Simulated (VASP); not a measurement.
# CdAu (P4/mmm) in VASP: single point with PBEsol

Aim: the single point of CdAu with PBEsol.

All numbers are computed with VASP 6.6.1; they aren't measurements. Logs are shortened: lines on timing, memory, paths and dates and some standing lists are left out, and cuts for length are marked.

**1. The cell of the first run**

Symmetry: P4/mmm, No. 123, tetragonal system. The conventional cell has a = 3.340 Å, b = 3.340 Å, c = 3.357 Å, α = 90.00°, β = 90.00°, γ = 90.00°. Within 3.8 Å of Cd (site symmetry 4/mmm) lie 8 Au at 2.90 Å and 6 Cd at 3.34 to 3.36 Å. Within 3.8 Å of Au (site symmetry 4/mmm) lie 8 Cd at 2.90 Å and 6 Au at 3.34 to 3.36 Å.

**2. Single point, PBEsol (strain +0.0050 x Voigt [1, 0, 0, 0, 0, 0])**

Input file INCAR:

```
  PREC = Accurate
  ENCUT = 520
  EDIFF = 1E-6
  ISMEAR = 0
  SIGMA = 0.15
  LREAL = False
  LASPH = True
  NELM = 100
  ALGO = Fast
  ISIF = 2
  LWAVE = False
  LCHARG = True
  GGA = PS
  LELF = True
  LVHAR = True
  NBANDS = 18
```

Input file KPOINTS:

```
Automatic mesh
0
Gamma
  14 14 14
```

Input file POSCAR:

```
CdAu
1.0
    3.3567000000      0.0000000000      0.0000000000
    0.0000000000      3.3400000000      0.0000000000
    0.0000000000      0.0000000000      3.3400000000
Cd Au
1 1
Direct
    0.5000000000      0.5000000000      0.5000000000
    0.0000000000      0.0000000000      0.0000000000
```

Potentials or basis: VASP PAW PBE potentials, release 64 (Cd, Au).

Command:

```bash
cat potpaw_PBE.64/Cd/POTCAR potpaw_PBE.64/Au/POTCAR > POTCAR
mpirun -np 1 vasp_std > vasp.out
```

OUTCAR:

```text
PREC = Accurate
   ENCUT = 520
   EDIFF = 1E-6
   ISMEAR = 0
   LREAL = False
   LASPH = True
   NELM = 100
   ISIF = 2
   GGA = PS

 ion  position               nearest neighbor table
   1  0.500  0.500  0.500-   2 2.90   2 2.90   2 2.90   2 2.90   2 2.90   2 2.90   2 2.90   2 2.90

   2  0.000  0.000  0.000-   1 2.90   1 2.90   1 2.90   1 2.90   1 2.90   1 2.90   1 2.90   1 2.90

  LATTYP: Found a simple tetragonal cell.
 ALAT       =     3.3400000000
 C/A-ratio  =     1.0050000000

  Lattice vectors:

 A1 = (   0.0000000000,   3.3400000000,   0.0000000000)
 A2 = (   0.0000000000,   0.0000000000,   3.3400000000)
 A3 = (   3.3567000000,   0.0000000000,   0.0000000000)

Analysis of symmetry for initial positions (statically):
=====================================================================
 Subroutine PRICEL returns:
 Original cell was already a primitive cell.

 Routine SETGRP: Setting up the symmetry group for a
 simple tetragonal supercell.

 Subroutine GETGRP returns: Found 16 space group operations
 (whereof 16 operations were pure point group operations)
 out of a pool of 16 trial point group operations.

The static configuration has the point symmetry D_4h.

Analysis of symmetry for dynamics (positions and initial velocities):
=====================================================================
 Subroutine PRICEL returns:
 Original cell was already a primitive cell.

 Routine SETGRP: Setting up the symmetry group for a
 simple tetragonal supercell.

 Subroutine GETGRP returns: Found 16 space group operations
 (whereof 16 operations were pure point group operations)
 out of a pool of 16 trial point group operations.

The dynamic configuration has the point symmetry D_4h.

 Subroutine INISYM returns: Found 16 space group operations
 (whereof 16 operations are pure point group operations),
 and found     1 'primitive' translations

----------------------------------------------------------------------------------------

                                     Primitive cell

  volume of cell :      37.4460

  direct lattice vectors                    reciprocal lattice vectors
     3.356700000  0.000000000  0.000000000     0.297911639  0.000000000  0.000000000
     0.000000000  3.340000000  0.000000000     0.000000000  0.299401198  0.000000000
     0.000000000  0.000000000  3.340000000     0.000000000  0.000000000  0.299401198

  length of vectors
     3.356700000  3.340000000  3.340000000     0.297911639  0.299401198  0.299401198

  position of ions in fractional coordinates (direct lattice)
     0.500000000  0.500000000  0.500000000
     0.000000000  0.000000000  0.000000000

  ion indices of the primitive-cell ions
   primitive index   ion index
                 1           1
                 2           2

----------------------------------------------------------------------------------------

 KPOINTS: Automatic mesh

Automatic generation of k-mesh.
 Grid dimensions read from file:
 generate k-points for:   14   14   14

 Generating k-lattice:

  Cartesian coordinates                     Fractional coordinates (reciprocal lattice)
     0.021279403  0.000000000  0.000000000     0.071428571  0.000000000  0.000000000
     0.000000000  0.021385800  0.000000000     0.000000000  0.071428571  0.000000000
     0.000000000  0.000000000  0.021385800     0.000000000  0.000000000  0.071428571

  Length of vectors
     0.021279403  0.021385800  0.021385800

  Shift w.r.t. Gamma in fractional coordinates (k-lattice)
     0.000000000  0.000000000  0.000000000

 Subroutine IBZKPT returns following result:
 ===========================================

 Found    288 irreducible k-points:

 Following reciprocal coordinates:
            Coordinates               Weight
  0.000000  0.000000  0.000000      1.000000
  0.071429  0.000000  0.000000      2.000000
  0.142857  0.000000  0.000000      2.000000
  0.214286  0.000000  0.000000      2.000000
  0.285714  0.000000  0.000000      2.000000
  0.357143  0.000000  0.000000      2.000000
[... 16 lines left out ...]
  0.428571  0.142857  0.000000      8.000000
  0.500000  0.142857  0.000000      4.000000
 [... further k-points ...]
   k-points           NKPTS =    288   k-points in BZ     NKDIM =    288   number of bands    NBANDS=     18
   number of dos      NEDOS =    301   number of ions     NIONS =      2
   total plane-waves  NPLWV =  21952
   dimension x,y,z NGX =    28 NGY =   28 NGZ =   28
   dimension x,y,z NGXF=    56 NGYF=   56 NGZF=   56
   ions per type =               1   1
   NGX,Y,Z   is equivalent  to a cutoff of  13.87, 13.94, 13.94 a.u.
   NGXF,Y,Z  is equivalent  to a cutoff of  27.73, 27.87, 27.87 a.u.
 SYSTEM =  unknown system
   PREC   = accura    normal or accurate (medium, high low for compatibility)
   ISTART =      0    job   : 0-new  1-cont  2-samecut
   ICHARG =      2    charge: 1-file 2-atom 10-const
   ISPIN  =      1    spin polarized calculation?
   LNONCOLLINEAR =      F non collinear calculations
   LSORBIT =      F    spin-orbit coupling
   LASPH  =      T    aspherical Exc in radial PAW
   ENCUT  =  520.0 eV  38.22 Ry    6.18 a.u.   6.24  6.21  6.21*2*pi/ulx,y,z
   NELM   =    100;   NELMIN=  2; NELMDL= -5     # of ELM steps
   EDIFF  = 0.1E-05   stopping-criterion for ELM
   LREAL  =      F    real-space projection
   EDIFFG = 0.1E-04   stopping-criterion for IOM
   NSW    =      0    number of steps for IOM
   IBRION =     -1    ionic relax: 0-MD 1-quasi-New 2-CG
   NFREE  =      0    steps in history (QN), initial steepest desc. (CG)
   ISIF   =      2    stress and relaxation
   ISYM   =      2    0-nonsym 1-usesym 2-fastsym
   POTIM  = 0.5000    time-step for ionic-motion
   TEBEG  =    0.0;   TEEND  =   0.0 temperature during run
   PSTRESS=    0.0 pullay stress
   NELECT =      23.0000    total number of electrons
   NUPDOWN=      -1.0000    fix difference up-down
   EMIN   =  10.00;   EMAX   =-10.00  energy-range for DOS
   EFERMI =   0.00;   METHOD = LEGACY
   ISMEAR =     0;   SIGMA  =   0.15  broadening in eV -4-tet -1-fermi 0-gaus
   EFERMI_NEDOS =   21; number of points for ismear=-14 and -15
   IALGO  =     68    algorithm
   IMIX   =      4    mixing-type and parameters
     AMIX     =   0.40;   BMIX     =  1.00
     AMIX_MAG =   1.60;   BMIX_MAG =  1.00
  volume/ion in A,a.u.               =      18.72       126.35
  Fermi-wavevector in a.u.,A,eV,Ry     =   1.391604  2.629750 26.348516  1.936561
  Thomas-Fermi vector in A             =   2.515427
   LORBIT       =      0    0 simple, 1 ext, 2 COOP (PROOUT), +10 PAW based schemes
   GGA     = PS    functional components
   LHFCALC =     F    Hartree Fock is set to
   AEXX    =    0.0000 exact exchange contribution
   IVDW    =     0    specifies the selected vdW correction
   LEPSILON=     F    determine dielectric tensor
   LRPA    =     F    only Hartree local field effects (RPA)
 non-spin polarized calculation
 RMM-DIIS sequential band-by-band and
 Gauss-broadening in eV      SIGMA  =   0.15
  energy-cutoff  :      520.00
  volume of cell :       37.45
 maximum number of plane-waves:      1024
 NGX is ok and might be reduce to    28
   NGX = 13   NGY = 13   NGZ = 13

 number of electron      23.0000001 magnetization

 Free energy of the ion-electron system (eV)
  ---------------------------------------------------
  ext. energy  EPLUGINS =         0.00000000
  ---------------------------------------------------
  free energy    TOTEN  =        -5.46274200 eV

  energy without entropy =       -5.45566101  energy(sigma->0) =       -5.45920150

 E-fermi :   5.9088     XC(G=0): -12.1638

 val. band max:        5.8872806844   @ k =   0.0714   0.3571   0.2857
 cond. band min:       5.9323583751   @ k =   0.3571   0.3571   0.0714
 fundamental gap:      0.0450776907
 Fermi energy:         5.9088375809

 k-point     1 :       0.0000    0.0000    0.0000
  band No.  band energies     occupation
      1      -3.6691      2.00000
      2      -3.4343      2.00000
      3      -3.4296      2.00000
      4      -2.7153      2.00000
      5      -2.7153      2.00000
      6      -2.7066      2.00000
[... 10 lines left out ...]
     17      17.6999      0.00000
     18      22.1685      0.00000

 k-point     2 :       0.0714    0.0000    0.0000
  band No.  band energies     occupation
      1      -3.5884      2.00000
      2      -3.4220      2.00000
      3      -3.4007      2.00000
      4      -2.7206      2.00000
      5      -2.7206      2.00000
      6      -2.6999      2.00000
[... 10 lines left out ...]
     17      17.9439      0.00000
     18      21.9639      0.00000

 k-point     3 :       0.1429    0.0000    0.0000
  band No.  band energies     occupation
      1      -3.3869      2.00000
      2      -3.3852      2.00000
      3      -3.2824      2.00000
      4      -2.7353      2.00000
      5      -2.7353      2.00000
      6      -2.6809      2.00000
[... 10 lines left out ...]
     17      18.9924      0.00000
     18      21.6010      0.00000

 k-point     4 :       0.2143    0.0000    0.0000
  band No.  band energies     occupation
      1      -3.3350      2.00000
      2      -3.2475      2.00000
      3      -2.9095      2.00000
      4      -2.7563      2.00000
      5      -2.7563      2.00000
      6      -2.6530      2.00000
[... 375 lines left out ...]
      4      -2.8462      2.00000
      5      -2.6608      2.00000
      6      -1.2876      2.00000
[... 10 lines left out ...]
     17      18.8339      0.00000
     18      19.4931      0.00000

 k-point    23 :       0.4286    0.1429    0.0000
  band No.  band energies     occupation
      1      -3.1493      2.00000
      2      -3.0299      2.00000
      3      -2.8580      2.00000
      4      -2.8548      2.00000
      5      -2.6658      2.00000
      6      -0.6525      2.00000
[... 10 lines left out ...]
     17      18.1228      0.00000
     18      18.5663      0.00000

 k-point    24 :       0.5000    0.1429    0.0000
  band No.  band energies     occupation
      1      -3.1377      2.00000
      2      -3.0333      2.00000
      3      -2.8619      2.00000
      4      -2.8319      2.00000
      5      -2.6680      2.00000
      6      -0.2907      2.00000
[... 10 lines left out ...]
     17      17.0272      0.00000
     18      18.4551      0.00000

 [... further k-points ...]

------------------------ aborting loop because EDIFF is reached ----------------------------------------

  FORCE on cell =-STRESS in cart. coord.  units (eV):
  Direction    XX          YY          ZZ          XY          YZ          ZX
  --------------------------------------------------------------------------------------
  -------------------------------------------------------------------------------------
  Total       -0.5262701     -0.5399691     -0.5399691      0.0000000      0.0000000      0.0000000
  in kB      -22.5171687    -23.1033019    -23.1033019      0.0000000      0.0000000      0.0000000
  external PRESSURE =     -22.9079242 kB  Pullay stress =       0.0000000 kB

 VOLUME and BASIS-vectors are now :
 -----------------------------------------------------------------------------
  energy-cutoff  :      520.00
  volume of cell :       37.45
      direct lattice vectors                 reciprocal lattice vectors
     3.356700000  0.000000000  0.000000000     0.297911639  0.000000000  0.000000000
     0.000000000  3.340000000  0.000000000     0.000000000  0.299401198  0.000000000
     0.000000000  0.000000000  3.340000000     0.000000000  0.000000000  0.299401198

 POSITION                                       TOTAL-FORCE (eV/Angst)
 -----------------------------------------------------------------------------------
      1.67835      1.67000      1.67000         0.000000      0.000000      0.000000
      0.00000      0.00000      0.00000         0.000000      0.000000      0.000000
 -----------------------------------------------------------------------------------
    total drift:                                0.000000      0.000000      0.000000

  FREE ENERGIE OF THE ION-ELECTRON SYSTEM (eV)
  ---------------------------------------------------
  free  energy   TOTEN  =        -5.4627419967 eV

  energy  without entropy=       -5.4556610080  energy(sigma->0) =       -5.45920150
```

Wall time 4.2 min (1 thread of AMD EPYC 7R43 (Zen 3), shared host); peak memory 0.27 GiB.

Results:

```
Free energy : -5.4627 eV
Pressure    : -2.3 GPa
```

Caveat: the cell differs from its parent crystal (strain +0.0050 x Voigt [1, 0, 0, 0, 0, 0]); the PAW data sets were made with another functional, which shifts forces and pressure a little; spin-orbit coupling is left out, which moves the levels of the heavy elements.
